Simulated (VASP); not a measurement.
# K2Si3SnO9 (P6_3/m) in VASP: electric field gradients with r2SCAN

Aim: the electric field gradients of K2Si3SnO9 with r2SCAN.

Program: VASP 6.6.1. These are calculated values, not measurements. Logs are shortened: lines on timing, memory, paths and dates and some standing lists are left out, and cuts for length are marked.

**1. The cell of the first run**

The structure is hexagonal, space group P6_3/m (No. 176). Conventional cell: a = 6.969 Å, b = 6.969 Å, c = 10.171 Å, α = 90.00°, β = 90.00°, γ = 120.00°. K (site symmetry 3) has 12 O at 2.83 to 3.48 Å and 6 Si at 3.59 to 3.64 Å within 3.7 Å. Within 2.2 Å of Si (site symmetry m) lie 4 O at 1.62 to 1.67 Å. Within 2.7 Å of Sn (site symmetry -3) lie 6 O at 2.07 Å. Within 2.2 Å of O (site symmetry 1) lie 1 Si at 1.62 Å and 1 Sn at 2.07 Å. Within 2.2 Å of O (site symmetry m) lie 2 Si at 1.66 to 1.67 Å.

**2. Electric field gradients, r2SCAN**

POSCAR reads:

```
K2Si3SnO9
1.0
    6.9685118188      0.0000000000      0.0000000000
   -3.4842559094      6.0349082616      0.0000000000
    0.0000000000      0.0000000000     10.1706830000
K Si Sn O
4 6 2 18
Direct
    0.6666666667      0.3333333333      0.5567530000
    0.3333333333      0.6666666667      0.0567530000
    0.6666666667      0.3333333333      0.9432470000
    0.3333333333      0.6666666667      0.4432470000
    0.7458830000      0.1287300000      0.2500000000
    0.6171530000      0.7458830000      0.7500000000
    0.1287300000      0.3828470000      0.7500000000
    0.8712700000      0.6171530000      0.2500000000
    0.3828470000      0.2541170000      0.2500000000
    0.2541170000      0.8712700000      0.7500000000
    0.0000000000      0.0000000000      0.5000000000
    0.0000000000      0.0000000000      0.0000000000
    0.2366920000      0.9811550000      0.8864370000
    0.2555370000      0.2366920000      0.3864370000
    0.9811550000      0.7444630000      0.3864370000
    0.0188450000      0.2555370000      0.8864370000
    0.7444630000      0.7633080000      0.8864370000
    0.7633080000      0.0188450000      0.3864370000
    0.7633080000      0.0188450000      0.1135630000
    0.7444630000      0.7633080000      0.6135630000
    0.0188450000      0.2555370000      0.6135630000
    0.9811550000      0.7444630000      0.1135630000
    0.2555370000      0.2366920000      0.1135630000
    0.2366920000      0.9811550000      0.6135630000
    0.0861450000      0.5986950000      0.7500000000
    0.4874500000      0.0861450000      0.2500000000
    0.5986950000      0.5125500000      0.2500000000
    0.4013050000      0.4874500000      0.7500000000
    0.5125500000      0.9138550000      0.7500000000
    0.9138550000      0.4013050000      0.2500000000
```

INCAR.step1 reads:

```
PREC = Accurate
ENCUT = 520
ISMEAR = -1
SIGMA = 0.02
LREAL = Auto
LASPH = T
NELM = 100
NBANDS = 119
GGA = PE
ALGO = Normal
EDIFF = 1E-4
LWAVE = T
LCHARG = F
```

INCAR.step2 reads:

```
PREC = Accurate
ENCUT = 520
EDIFF = 1E-8
ISMEAR = -1
SIGMA = 0.02
LREAL = Auto
LASPH = T
NELM = 100
ALGO = Normal
ISIF = 2
LWAVE = F
LCHARG = F
METAGGA = R2SCAN
LMIXTAU = T
LEFG = T
NBANDS = 119
ISTART = 1
```

KPOINTS reads:

```
regular mesh
0
Gamma
  4 4 3
```

Potentials or basis: VASP PAW PBE potentials, release 64 (K_sv, Si, Sn_d, O).

Run with:

```sh
$ cat potpaw_PBE.64/K_sv/POTCAR potpaw_PBE.64/Si/POTCAR potpaw_PBE.64/Sn_d/POTCAR potpaw_PBE.64/O/POTCAR > POTCAR
$ cp INCAR.step1 INCAR
$ mpirun -np 1 vasp_std > vasp.out
$ cp INCAR.step2 INCAR
$ mpirun -np 1 vasp_std > vasp.out
```

OUTCAR:

```text
PREC = Accurate
   ENCUT = 520
   EDIFF = 1E-8
   ISMEAR = -1
   LREAL = Auto
   LASPH = T
   NELM = 100
   ISIF = 2
   METAGGA = R2SCAN
   ISTART = 1

 ion  position               nearest neighbor table
   1  0.667  0.333  0.557-  21 2.83  24 2.83  20 2.83
   2  0.333  0.667  0.057-  22 2.83  19 2.83  23 2.83
   3  0.667  0.333  0.943-  16 2.83  13 2.83  17 2.83
   4  0.333  0.667  0.443-  15 2.83  18 2.83  14 2.83
   5  0.746  0.129  0.250-  18 1.62  19 1.62  30 1.66  26 1.67   8 3.06   9 3.06
   6  0.617  0.746  0.750-  17 1.62  20 1.62  29 1.66  28 1.67   7 3.06  10 3.06
   7  0.129  0.383  0.750-  16 1.62  21 1.62  28 1.66  25 1.67  10 3.06   6 3.06
   8  0.871  0.617  0.250-  15 1.62  22 1.62  27 1.66  30 1.67   5 3.06   9 3.06
   9  0.383  0.254  0.250-  14 1.62  23 1.62  26 1.66  27 1.67   8 3.06   5 3.06
  10  0.254  0.871  0.750-  13 1.62  24 1.62  25 1.66  29 1.67   7 3.06   6 3.06
  11  0.000  0.000  0.500-  15 2.07  21 2.07  20 2.07  14 2.07  18 2.07  24 2.07
  12  0.000  0.000  0.000-  16 2.07  22 2.07  17 2.07  23 2.07  13 2.07  19 2.07
  13  0.237  0.981  0.886-  10 1.62  12 2.07   3 2.83
  14  0.256  0.237  0.386-   9 1.62  11 2.07   4 2.83
  15  0.981  0.744  0.386-   8 1.62  11 2.07   4 2.83
  16  0.019  0.256  0.886-   7 1.62  12 2.07   3 2.83
  17  0.744  0.763  0.886-   6 1.62  12 2.07   3 2.83
  18  0.763  0.019  0.386-   5 1.62  11 2.07   4 2.83
  19  0.763  0.019  0.114-   5 1.62  12 2.07   2 2.83
  20  0.744  0.763  0.614-   6 1.62  11 2.07   1 2.83
  21  0.019  0.256  0.614-   7 1.62  11 2.07   1 2.83
  22  0.981  0.744  0.114-   8 1.62  12 2.07   2 2.83
  23  0.256  0.237  0.114-   9 1.62  12 2.07   2 2.83
  24  0.237  0.981  0.614-  10 1.62  11 2.07   1 2.83
  25  0.086  0.599  0.750-  10 1.66   7 1.67
  26  0.487  0.086  0.250-   9 1.66   5 1.67
  27  0.599  0.513  0.250-   8 1.66   9 1.67
  28  0.401  0.487  0.750-   7 1.66   6 1.67
  29  0.513  0.914  0.750-   6 1.66  10 1.67
  30  0.914  0.401  0.250-   5 1.66   8 1.67

  LATTYP: Found a hexagonal cell.
 ALAT       =     6.9685118188
 C/A-ratio  =     1.4595200904

  Lattice vectors:

 A1 = (   6.9685118188,   0.0000000000,   0.0000000000)
 A2 = (  -3.4842559094,   6.0349082616,   0.0000000000)
 A3 = (   0.0000000000,   0.0000000000,  10.1706830000)

Analysis of symmetry for initial positions (statically):
=====================================================================
 Subroutine PRICEL returns:
 Original cell was already a primitive cell.

 Routine SETGRP: Setting up the symmetry group for a
 hexagonal supercell.

 Subroutine GETGRP returns: Found 12 space group operations
 (whereof  6 operations were pure point group operations)
 out of a pool of 24 trial point group operations.

The static configuration has the point symmetry S_6 .
 The point group associated with its full space group is C_6h.

Analysis of symmetry for dynamics (positions and initial velocities):
=====================================================================
 Subroutine PRICEL returns:
 Original cell was already a primitive cell.

 Routine SETGRP: Setting up the symmetry group for a
 hexagonal supercell.

 Subroutine GETGRP returns: Found 12 space group operations
 (whereof  6 operations were pure point group operations)
 out of a pool of 24 trial point group operations.

The dynamic configuration has the point symmetry S_6 .
 The point group associated with its full space group is C_6h.

 Subroutine INISYM returns: Found 12 space group operations
 (whereof  6 operations are pure point group operations),
 and found     1 'primitive' translations

----------------------------------------------------------------------------------------

                                     Primitive cell

  volume of cell :     427.7213

  direct lattice vectors                    reciprocal lattice vectors
     6.968511819  0.000000000  0.000000000     0.143502663  0.082851301  0.000000000
    -3.484255909  6.034908262  0.000000000     0.000000000  0.165702602  0.000000000
     0.000000000  0.000000000 10.170683000     0.000000000  0.000000000  0.098321814

  length of vectors
     6.968511819  6.968511819 10.170683000     0.165702602  0.165702602  0.098321814

[... 113 lines left out ...]
   ISPIN  =      1    spin polarized calculation?
   LNONCOLLINEAR =      F non collinear calculations
   LSORBIT =      F    spin-orbit coupling
   LASPH  =      T    aspherical Exc in radial PAW
   ENCUT  =  520.0 eV  38.22 Ry    6.18 a.u.  12.96 12.96 18.91*2*pi/ulx,y,z
   NELM   =    100;   NELMIN=  2; NELMDL=  0     # of ELM steps
   EDIFF  = 0.1E-07   stopping-criterion for ELM
   LREAL  =      T    real-space projection
   EDIFFG = 0.1E-06   stopping-criterion for IOM
   NSW    =      0    number of steps for IOM
   IBRION =     -1    ionic relax: 0-MD 1-quasi-New 2-CG
   NFREE  =      0    steps in history (QN), initial steepest desc. (CG)
   ISIF   =      2    stress and relaxation
   ISYM   =      2    0-nonsym 1-usesym 2-fastsym
   POTIM  = 0.5000    time-step for ionic-motion
   TEBEG  =    0.0;   TEEND  =   0.0 temperature during run
   PSTRESS=    0.0 pullay stress
   NELECT =     196.0000    total number of electrons
   NUPDOWN=      -1.0000    fix difference up-down
   EMIN   =  10.00;   EMAX   =-10.00  energy-range for DOS
   EFERMI =   0.00;   METHOD = LEGACY
   ISMEAR =    -1;   SIGMA  =   0.02  broadening in eV -4-tet -1-fermi 0-gaus
   EFERMI_NEDOS =   21; number of points for ismear=-14 and -15
   IALGO  =     38    algorithm
   IMIX   =      4    mixing-type and parameters
     AMIX     =   0.40;   BMIX     =  1.00
     AMIX_MAG =   1.60;   BMIX_MAG =  1.00
  volume/ion in A,a.u.               =      14.26        96.21
  Fermi-wavevector in a.u.,A,eV,Ry     =   1.262137  2.385094 21.673950  1.592990
  Thomas-Fermi vector in A             =   2.395561
   LORBIT       =      0    0 simple, 1 ext, 2 COOP (PROOUT), +10 PAW based schemes
   METAGGA = R2SCAN    functional components
   LHFCALC =     F    Hartree Fock is set to
   AEXX    =    0.0000 exact exchange contribution
   IVDW    =     0    specifies the selected vdW correction
   LEPSILON=     F    determine dielectric tensor
   LRPA    =     F    only Hartree local field effects (RPA)
 non-spin polarized calculation
  energy-cutoff  :      520.00
  volume of cell :      427.72
 maximum number of plane-waves:     11541
 NGX is ok and might be reduce to    54
   NGX = 25   NGY = 25   NGZ = 37

 number of electron     196.0000035 magnetization

 Free energy of the ion-electron system (eV)
  ---------------------------------------------------
  ext. energy  EPLUGINS =         0.00000000
  ---------------------------------------------------
  free energy    TOTEN  =      -314.21728260 eV

  energy without entropy =     -314.21728260  energy(sigma->0) =     -314.21728260

 E-fermi :   1.6992     XC(G=0):  -9.9138

 val. band max:        1.2075139124   @ k =   0.5000  -0.0000   0.0000
 cond. band min:       5.7222398586   @ k =   0.0000   0.0000   0.0000
 fundamental gap:      4.5147259462
 Fermi energy:         1.6992428870

 k-point     1 :       0.0000    0.0000    0.0000
  band No.  band energies     occupation
      1     -27.5981      2.00000
      2     -27.5910      2.00000
      3     -27.5875      2.00000
      4     -27.5808      2.00000
      5     -19.4997      2.00000
      6     -19.4997      2.00000
[... 893 lines left out ...]
    109      10.1441      0.00000
    110      10.3139      0.00000
 [bands above 110 left out]

------------------------ aborting loop because EDIFF is reached ----------------------------------------

  FORCE on cell =-STRESS in cart. coord.  units (eV):
  Direction    XX          YY          ZZ          XY          YZ          ZX
  --------------------------------------------------------------------------------------
  -------------------------------------------------------------------------------------
  Total      -12.3708924    -12.3708924    -13.2673139      0.0000040      0.0000000      0.0000000
  in kB      -46.3394398    -46.3394398    -49.6972953      0.0000150      0.0000000      0.0000000
  external PRESSURE =     -47.4587249 kB  Pullay stress =       0.0000000 kB

 VOLUME and BASIS-vectors are now :
 -----------------------------------------------------------------------------
  energy-cutoff  :      520.00
  volume of cell :      427.72
      direct lattice vectors                 reciprocal lattice vectors
     6.968511819  0.000000000  0.000000000     0.143502663  0.082851301  0.000000000
    -3.484255909  6.034908262  0.000000000     0.000000000  0.165702602  0.000000000
     0.000000000  0.000000000 10.170683000     0.000000000  0.000000000  0.098321814

 POSITION                                       TOTAL-FORCE (eV/Angst)
 -----------------------------------------------------------------------------------
      3.48426      2.01164      5.66256         0.000000      0.000000     -0.016239
     -0.00000      4.02327      0.57722         0.000000      0.000000     -0.016239
      3.48426      2.01164      9.59347         0.000000      0.000000      0.016239
     -0.00000      4.02327      4.50812         0.000000      0.000000      0.016239
      4.74917      0.77687      2.54267        -0.029478     -0.070693     -0.000000
      1.70179      4.50134      7.62801         0.046483     -0.060875     -0.000000
[... 22 lines left out ...]
      0.38761      5.51503      7.62801        -0.039954     -0.365528     -0.000000
      4.96996      2.42184      2.54267        -0.336534     -0.148162     -0.000000
 -----------------------------------------------------------------------------------
    total drift:                                0.000000     -0.000000      0.000000

  FREE ENERGIE OF THE ION-ELECTRON SYSTEM (eV)
  ---------------------------------------------------
  free  energy   TOTEN  =      -314.2172826025 eV

  energy  without entropy=     -314.2172826025  energy(sigma->0) =     -314.21728260

 Electric field gradients (V/A^2)
---------------------------------------------------------------------
 ion       V_xx      V_yy      V_zz      V_xy      V_xz      V_yz
---------------------------------------------------------------------
   1     -14.099   -14.099    28.198     0.000     0.000     0.000
   2     -14.099   -14.099    28.198     0.000    -0.000    -0.000
   3     -14.099   -14.099    28.198     0.000    -0.000    -0.000
   4     -14.099   -14.099    28.198     0.000     0.000     0.000
   5      22.915     8.020   -30.935    15.966    -0.000    -0.000
   6      -2.083    33.018   -30.936    -1.533     0.000     0.000
[... 22 lines left out ...]
  29      71.776   -16.135   -55.642   -24.632     0.000     0.000
  30     -15.487    71.129   -55.642   -25.752     0.000     0.000
---------------------------------------------------------------------

 Electric field gradients after diagonalization (V/A^2)
 (convention: |V_zz| > |V_xx| > |V_yy|)
----------------------------------------------------------------------
 ion       V_xx      V_yy      V_zz     asymmetry (V_yy - V_xx)/ V_zz
----------------------------------------------------------------------
   1     -14.099   -14.099    28.198       0.000
   2     -14.099   -14.099    28.198       0.000
   3     -14.099   -14.099    28.198       0.000
   4     -14.099   -14.099    28.198       0.000
   5     -30.935    -2.150    33.085       0.870
   6     -30.936    -2.150    33.085       0.870
[... 22 lines left out ...]
  29     -55.642   -22.566    78.208       0.423
  30     -55.642   -22.565    78.207       0.423
----------------------------------------------------------------------

           NMR quadrupolar parameters

 Cq : quadrupolar parameter    Cq=e*Q*V_zz/h
 eta: asymmetry parameters     (V_yy - V_xx)/ V_zz
 Q  : nuclear electric quadrupole moment in mb (millibarn)
----------------------------------------------------------------------
 ion       Cq(MHz)       eta       Q (mb)
----------------------------------------------------------------------
   1       0.068       0.000       1.000
   2       0.068       0.000       1.000
   3       0.068       0.000       1.000
   4       0.068       0.000       1.000
   5       0.080       0.870       1.000
   6       0.080       0.870       1.000
[... 22 lines left out ...]
  29       0.189       0.423       1.000
  30       0.189       0.423       1.000
----------------------------------------------------------------------
```

It took 22 min on 1 thread of AMD EPYC 9R45 (Zen 5), shared host; peak memory 0.72 GiB.

What came out:

* Free energy: -314.2173 eV
* Pressure: -4.7 GPa
* Largest force: 0.368 eV/Å
* Band gap on the k mesh: 4.51 eV (least direct gap 4.77 eV)
* Largest electric field gradient by atom: K +28.2; Si +33.1; Sn -16.9; O +78.5, +78.2 (each value once) V/Å²

Forces in eV/Å, atoms in the order of the input:
```
K    0.000  0.000 -0.016
K    0.000  0.000 -0.016
K    0.000  0.000  0.016
K    0.000  0.000  0.016
Si  -0.029 -0.071  0.000
Si   0.046 -0.061  0.000
Si  -0.076 -0.010  0.000
Si   0.076  0.010  0.000
Si  -0.046  0.061  0.000
Si   0.029  0.071  0.000
Sn   0.000  0.000  0.000
Sn   0.000  0.000  0.000
O   -0.154 -0.173 -0.231
O    0.072 -0.220 -0.231
O   -0.227  0.048 -0.231
O    0.227 -0.048 -0.231
O   -0.072  0.220 -0.231
O    0.154  0.173 -0.231
O    0.154  0.173  0.231
O   -0.072  0.220  0.231
O    0.227 -0.048  0.231
O   -0.227  0.048  0.231
O    0.072 -0.220  0.231
O   -0.154 -0.173  0.231
O    0.337  0.148  0.000
O    0.040  0.366  0.000
O    0.297 -0.217  0.000
O   -0.297  0.217  0.000
O   -0.040 -0.366  0.000
O   -0.337 -0.148  0.000
```

Stress tensor (GPa, compression positive):
```
-4.63  0.00  0.00
 0.00 -4.63  0.00
 0.00  0.00 -4.97
```

Electric field gradients, principal values (V/Å²):
```tsv
atom	least	middle	greatest (by size)
1 K	-14.099	-14.099	28.198
2 K	-14.099	-14.099	28.198
3 K	-14.099	-14.099	28.198
4 K	-14.099	-14.099	28.198
5 Si	-2.150	-30.935	33.085
6 Si	-2.150	-30.936	33.085
7 Si	-2.150	-30.935	33.085
8 Si	-2.150	-30.935	33.085
9 Si	-2.150	-30.936	33.085
10 Si	-2.150	-30.935	33.085
11 Sn	8.447	8.451	-16.897
12 Sn	8.447	8.451	-16.897
13 O	-23.921	-54.609	78.530
14 O	-23.922	-54.608	78.530
15 O	-23.921	-54.609	78.530
16 O	-23.921	-54.609	78.530
17 O	-23.922	-54.608	78.530
18 O	-23.921	-54.609	78.530
19 O	-23.921	-54.609	78.530
20 O	-23.922	-54.608	78.530
21 O	-23.921	-54.609	78.530
22 O	-23.921	-54.609	78.530
23 O	-23.922	-54.608	78.530
24 O	-23.921	-54.609	78.530
25 O	-22.565	-55.642	78.207
26 O	-22.566	-55.642	78.208
27 O	-22.564	-55.642	78.205
28 O	-22.564	-55.642	78.205
29 O	-22.566	-55.642	78.208
30 O	-22.565	-55.642	78.207
```

Caveat: the cell stands under tension; without QUAD_EFG the Cq values of the log hold for a quadrupole moment of 1 mb, not for the nuclei; the PAW data sets were made with another functional, which shifts forces and pressure a little; spin-orbit coupling is left out, which moves the levels of the heavy elements. A k mesh can miss the band edges.
